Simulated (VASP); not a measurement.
# YSi2Os2 (I4/mmm) in VASP: single point with r2SCAN

Aim: the single point of YSi2Os2 with r2SCAN.

Everything below comes from runs of VASP 6.6.1. Logs are shortened: lines on timing, memory, paths and dates and some standing lists are left out, and cuts for length are marked.

### Step 1. The cell of the first run

Symmetry: I4/mmm, No. 139, tetragonal system. The conventional cell has a = 4.201 Å, b = 4.201 Å, c = 9.844 Å, α = 90.00°, β = 90.00°, γ = 90.00°. Y (site symmetry 4/mmm) has 10 Si at 3.22 to 3.69 Å and 8 Os at 3.24 Å and 4 Y at 4.20 Å within 4.3 Å. Within 3.3 Å of Os (site symmetry -4m2) lie 4 Si at 2.43 Å and 4 Os at 2.97 Å and 4 Y at 3.24 Å. Within 3.3 Å of Si (site symmetry 4mm) lie 4 Os at 2.43 Å and 1 Si at 2.46 Å and 4 Y at 3.22 Å.

### Step 2. Single point, r2SCAN

Input file POSCAR:

```
YSi2Os2
1.0
    0.0000000000      4.2009110000      0.0000000000
    4.2009110000      0.0000000000      0.0000000000
    2.1004550000      2.1004550000     -4.9221580000
Y Os Si
1 2 2
Direct
    0.0000000000      0.0000000000      0.0000000000
    0.7500000000      0.2500000000      0.5000000000
    0.2500000000      0.7500000000      0.5000000000
    0.3750000000      0.3750000000      0.2500000000
    0.6250000000      0.6250000000      0.7500000000
```

Input file INCAR.step1:

```
SYSTEM = YSi2Os2
  PREC = Accurate
  ENCUT = 620
  ISMEAR = 1
  SIGMA = 0.0772
  LREAL = .FALSE.
  LASPH = .TRUE.
  NELM = 120
  NBANDS = 34
  GGA = PE
  ALGO = Normal
  EDIFF = 1E-5
  LWAVE = .TRUE.
  LCHARG = .FALSE.
  GGA_COMPAT = .FALSE.
```

Input file INCAR.step2:

```
SYSTEM = YSi2Os2
  PREC = Accurate
  ENCUT = 620
  EDIFF = 1E-6
  ISMEAR = 1
  SIGMA = 0.0772
  LREAL = .FALSE.
  LASPH = .TRUE.
  NELM = 120
  ALGO = Normal
  ISIF = 2
  LWAVE = .FALSE.
  LCHARG = .TRUE.
  METAGGA = R2SCAN
  LMIXTAU = .TRUE.
  LELF = .TRUE.
  LVHAR = .TRUE.
  NBANDS = 34
  ISTART = 1
  GGA_COMPAT = .FALSE.
```

Input file KPOINTS:

```
Automatic mesh
0
G
  7 7 7
  0 0 0
```

Potentials or basis: VASP PAW PBE potentials, release 64 (Y_sv, Os_sv_GW, Si).

Launch:

```sh
$ cat potpaw_PBE.64/Y_sv/POTCAR potpaw_PBE.64/Os_sv_GW/POTCAR potpaw_PBE.64/Si/POTCAR > POTCAR
$ cp INCAR.step1 INCAR
$ mpirun -np 1 vasp_std > vasp.out
$ cp INCAR.step2 INCAR
$ mpirun -np 1 vasp_std > vasp.out
```

OUTCAR:

```text
SYSTEM = YSi2Os2
   PREC = Accurate
   ENCUT = 620
   EDIFF = 1E-6
   ISMEAR = 1
   LREAL = .FALSE.
   LASPH = .TRUE.
   NELM = 120
   ISIF = 2
   METAGGA = R2SCAN
   ISTART = 1

 ion  position               nearest neighbor table
   1  0.000  0.000  0.000-   4 3.22   5 3.22   5 3.22   5 3.22   4 3.22   4 3.22   5 3.22   4 3.22
                             3 3.24   2 3.24   3 3.24   2 3.24   2 3.24   3 3.24   3 3.24   2 3.24
   2  0.750  0.250  0.500-   4 2.43   5 2.43   4 2.43   5 2.43   3 2.97   3 2.97   3 2.97   3 2.97
                             1 3.24   1 3.24   1 3.24   1 3.24
   3  0.250  0.750  0.500-   4 2.43   5 2.43   4 2.43   5 2.43   2 2.97   2 2.97   2 2.97   2 2.97
                             1 3.24   1 3.24   1 3.24   1 3.24
   4  0.375  0.375  0.250-   2 2.43   3 2.43   3 2.43   2 2.43   5 2.46   1 3.22   1 3.22   1 3.22
                             1 3.22   1 3.69
   5  0.625  0.625  0.750-   2 2.43   3 2.43   3 2.43   2 2.43   4 2.46   1 3.22   1 3.22   1 3.22
                             1 3.22   1 3.69

  LATTYP: Found a body centered tetragonal cell.
 ALAT       =     4.2009110000
 C/A-ratio  =     2.3433764724

  Lattice vectors:

 A1 = (  -2.1004550000,   2.1004560000,   4.9221580000)
 A2 = (   2.1004560000,  -2.1004550000,   4.9221580000)
 A3 = (   2.1004550000,   2.1004550000,  -4.9221580000)

Analysis of symmetry for initial positions (statically):
=====================================================================
 Subroutine PRICEL returns:
 Original cell was already a primitive cell.

 Routine SETGRP: Setting up the symmetry group for a
 body centered tetragonal supercell.

 Subroutine GETGRP returns: Found 16 space group operations
 (whereof 16 operations were pure point group operations)
 out of a pool of 16 trial point group operations.

The static configuration has the point symmetry D_4h.

Analysis of symmetry for dynamics (positions and initial velocities):
=====================================================================
 Subroutine PRICEL returns:
 Original cell was already a primitive cell.

 Routine SETGRP: Setting up the symmetry group for a
 body centered tetragonal supercell.

 Subroutine GETGRP returns: Found 16 space group operations
 (whereof 16 operations were pure point group operations)
 out of a pool of 16 trial point group operations.

The dynamic configuration has the point symmetry D_4h.

 Subroutine INISYM returns: Found 16 space group operations
 (whereof 16 operations are pure point group operations),
 and found     1 'primitive' translations

[... 104 lines left out ...]
   IBRION =     -1    ionic relax: 0-MD 1-quasi-New 2-CG
   NFREE  =      0    steps in history (QN), initial steepest desc. (CG)
   ISIF   =      2    stress and relaxation
   ISYM   =      2    0-nonsym 1-usesym 2-fastsym
   POTIM  = 0.5000    time-step for ionic-motion
   TEBEG  =    0.0;   TEEND  =   0.0 temperature during run
   PSTRESS=    0.0 pullay stress
   NELECT =      51.0000    total number of electrons
   NUPDOWN=      -1.0000    fix difference up-down
   EMIN   =  10.00;   EMAX   =-10.00  energy-range for DOS
   EFERMI =   0.00;   METHOD = LEGACY
   ISMEAR =     1;   SIGMA  =   0.08  broadening in eV -4-tet -1-fermi 0-gaus
   EFERMI_NEDOS =   21; number of points for ismear=-14 and -15
   IALGO  =     38    algorithm
   IMIX   =      4    mixing-type and parameters
     AMIX     =   0.40;   BMIX     =  1.00
     AMIX_MAG =   1.60;   BMIX_MAG =  1.00
  volume/ion in A,a.u.               =      17.37       117.24
  Fermi-wavevector in a.u.,A,eV,Ry     =   1.370831  2.590496 25.567780  1.879179
  Thomas-Fermi vector in A             =   2.496582
   LORBIT       =      0    0 simple, 1 ext, 2 COOP (PROOUT), +10 PAW based schemes
   METAGGA = R2SCAN    functional components
   LHFCALC =     F    Hartree Fock is set to
   AEXX    =    0.0000 exact exchange contribution
   IVDW    =     0    specifies the selected vdW correction
   LEPSILON=     F    determine dielectric tensor
   LRPA    =     F    only Hartree local field effects (RPA)
 non-spin polarized calculation
 Methfessel and Paxton  Order N= 1 SIGMA  =   0.08
  energy-cutoff  :      620.00
  volume of cell :       86.86
 maximum number of plane-waves:      3063
 NGX is ok and might be reduce to    36
   NGX = 17   NGY = 17   NGZ = 23

 number of electron      50.9999999 magnetization

 Free energy of the ion-electron system (eV)
  ---------------------------------------------------
  ext. energy  EPLUGINS =         0.00000000
  ---------------------------------------------------
  free energy    TOTEN  =      -149.81249577 eV

  energy without entropy =     -149.81107293  energy(sigma->0) =     -149.81202149

 E-fermi :   8.3096     XC(G=0): -12.6270

 val. band max:        8.2589452673   @ k =   0.1429   0.1429   0.0000
 cond. band min:       8.3142664710   @ k =   0.4286   0.4286   0.1429
 fundamental gap:      0.0553212037
 Fermi energy:         8.3095671703

 k-point     1 :       0.0000    0.0000    0.0000
  band No.  band energies     occupation
      1     -79.1301      2.00000
      2     -79.1084      2.00000
      3     -38.0892      2.00000
      4     -38.0892      2.00000
      5     -37.8741      2.00000
      6     -37.8644      2.00000
[... 877 lines left out ...]
     33      13.9276      0.00000
     34      14.1346      0.00000

 [... further k-points ...]

------------------------ aborting loop because EDIFF is reached ----------------------------------------

  FORCE on cell =-STRESS in cart. coord.  units (eV):
  Direction    XX          YY          ZZ          XY          YZ          ZX
  --------------------------------------------------------------------------------------
  -------------------------------------------------------------------------------------
  Total       -5.0319161     -5.0319161     -4.8847886     -0.0000000     -0.0000005     -0.0000005
  in kB      -92.8114297    -92.8114297    -90.0977280     -0.0000000     -0.0000092     -0.0000092
  external PRESSURE =     -91.9068625 kB  Pullay stress =       0.0000000 kB

 VOLUME and BASIS-vectors are now :
 -----------------------------------------------------------------------------
  energy-cutoff  :      620.00
  volume of cell :       86.86
      direct lattice vectors                 reciprocal lattice vectors
     0.000000000  4.200911000  0.000000000     0.000000000  0.238043605  0.101581437
     4.200911000  0.000000000  0.000000000     0.238043605  0.000000000  0.101581437
     2.100455000  2.100455000 -4.922158000     0.000000000  0.000000000 -0.203162922

 POSITION                                       TOTAL-FORCE (eV/Angst)
 -----------------------------------------------------------------------------------
      0.00000      0.00000      0.00000         0.000000      0.000000      0.000000
      2.10046      4.20091     -2.46108        -0.000000     -0.000000     -0.000000
      4.20091      2.10046     -2.46108         0.000000     -0.000000      0.000000
      2.10046      2.10046     -1.23054        -0.000000     -0.000000     -1.094874
      4.20091      4.20091     -3.69162         0.000000      0.000000      1.094874
 -----------------------------------------------------------------------------------
    total drift:                               -0.000000      0.000000      0.000000

  FREE ENERGIE OF THE ION-ELECTRON SYSTEM (eV)
  ---------------------------------------------------
  free  energy   TOTEN  =      -149.8124957733 eV

  energy  without entropy=     -149.8110729325  energy(sigma->0) =     -149.81202149
```

OUTCAR.step1:

```text
SYSTEM = YSi2Os2
   PREC = Accurate
   ENCUT = 620
   ISMEAR = 1
   LREAL = .FALSE.
   LASPH = .TRUE.
   NELM = 120
[... 1126 lines left out ...]
      4.20091      2.10046     -2.46108        -0.000000      0.000000     -0.000000
      2.10046      2.10046     -1.23054        -0.000000     -0.000000     -0.697567
      4.20091      4.20091     -3.69162         0.000000      0.000000      0.697567
 -----------------------------------------------------------------------------------
    total drift:                               -0.000000      0.000000      0.000000

  FREE ENERGIE OF THE ION-ELECTRON SYSTEM (eV)
  ---------------------------------------------------
  free  energy   TOTEN  =       -45.5124419037 eV

  energy  without entropy=      -45.5119526918  energy(sigma->0) =      -45.51227883
```

OSZICAR.step1:

```text
N       E                     dE             d eps       ncg     rms          rms(c)
DAV:   1     0.527177469471E+03    0.52718E+03   -0.32914E+04  2736   0.169E+03
DAV:   2    -0.159950844645E+02   -0.54317E+03   -0.52845E+03  3286   0.440E+02
DAV:   3    -0.495364829977E+02   -0.33541E+02   -0.32959E+02  3830   0.969E+01
DAV:   4    -0.503370626324E+02   -0.80058E+00   -0.79682E+00  3616   0.136E+01
DAV:   5    -0.503552180587E+02   -0.18155E-01   -0.18140E-01  3718   0.202E+00    0.958E+01
DAV:   6    -0.468023627344E+02    0.35529E+01   -0.30532E+01  3094   0.225E+01    0.542E+01
DAV:   7    -0.466950950783E+02    0.10727E+00   -0.15823E+01  3304   0.160E+01    0.291E+01
DAV:   8    -0.454977000712E+02    0.11974E+01   -0.46380E+00  3232   0.950E+00    0.283E+00
DAV:   9    -0.455120816062E+02   -0.14382E-01   -0.25924E-01  3324   0.245E+00    0.200E+00
DAV:  10    -0.455124016431E+02   -0.32004E-03   -0.10898E-02  3668   0.458E-01    0.980E-01
DAV:  11    -0.455124637555E+02   -0.62112E-04   -0.10765E-03  3364   0.201E-01    0.300E-01
DAV:  12    -0.455124445863E+02    0.19169E-04   -0.85396E-05  3168   0.449E-02    0.120E-01
DAV:  13    -0.455124419037E+02    0.26826E-05   -0.14600E-05  2070   0.211E-02
   1 F= -.45512442E+02 E0= -.45512279E+02  d E =-.489212E-03
```

It took 15 min on 1 thread of AMD EPYC 7R43 (Zen 3), shared host; peak memory 0.34 GiB.

Results:

| Item | Value |
| --- | --- |
| Free energy | -149.8125 eV |
| Pressure | -9.2 GPa |
| Largest force | 1.095 eV/Å |
| Band gap on the k mesh | zero (an odd number of electrons rules out a gap without spin polarisation) |

Forces on the atoms (eV/Å):
```
Y    0.000  0.000  0.000
Os   0.000  0.000  0.000
Os   0.000  0.000  0.000
Si   0.000  0.000 -1.095
Si   0.000  0.000  1.095
```

Stress tensor (GPa, compression positive):
```
-9.28  0.00  0.00
 0.00 -9.28  0.00
 0.00  0.00 -9.01
```

Caveat: the cell stands under tension; the PAW data sets were made with another functional, which shifts forces and pressure a little; spin-orbit coupling is left out, which moves the levels of the heavy elements.

The gap in the log of VASP goes by the Fermi energy; the results here count the filled bands.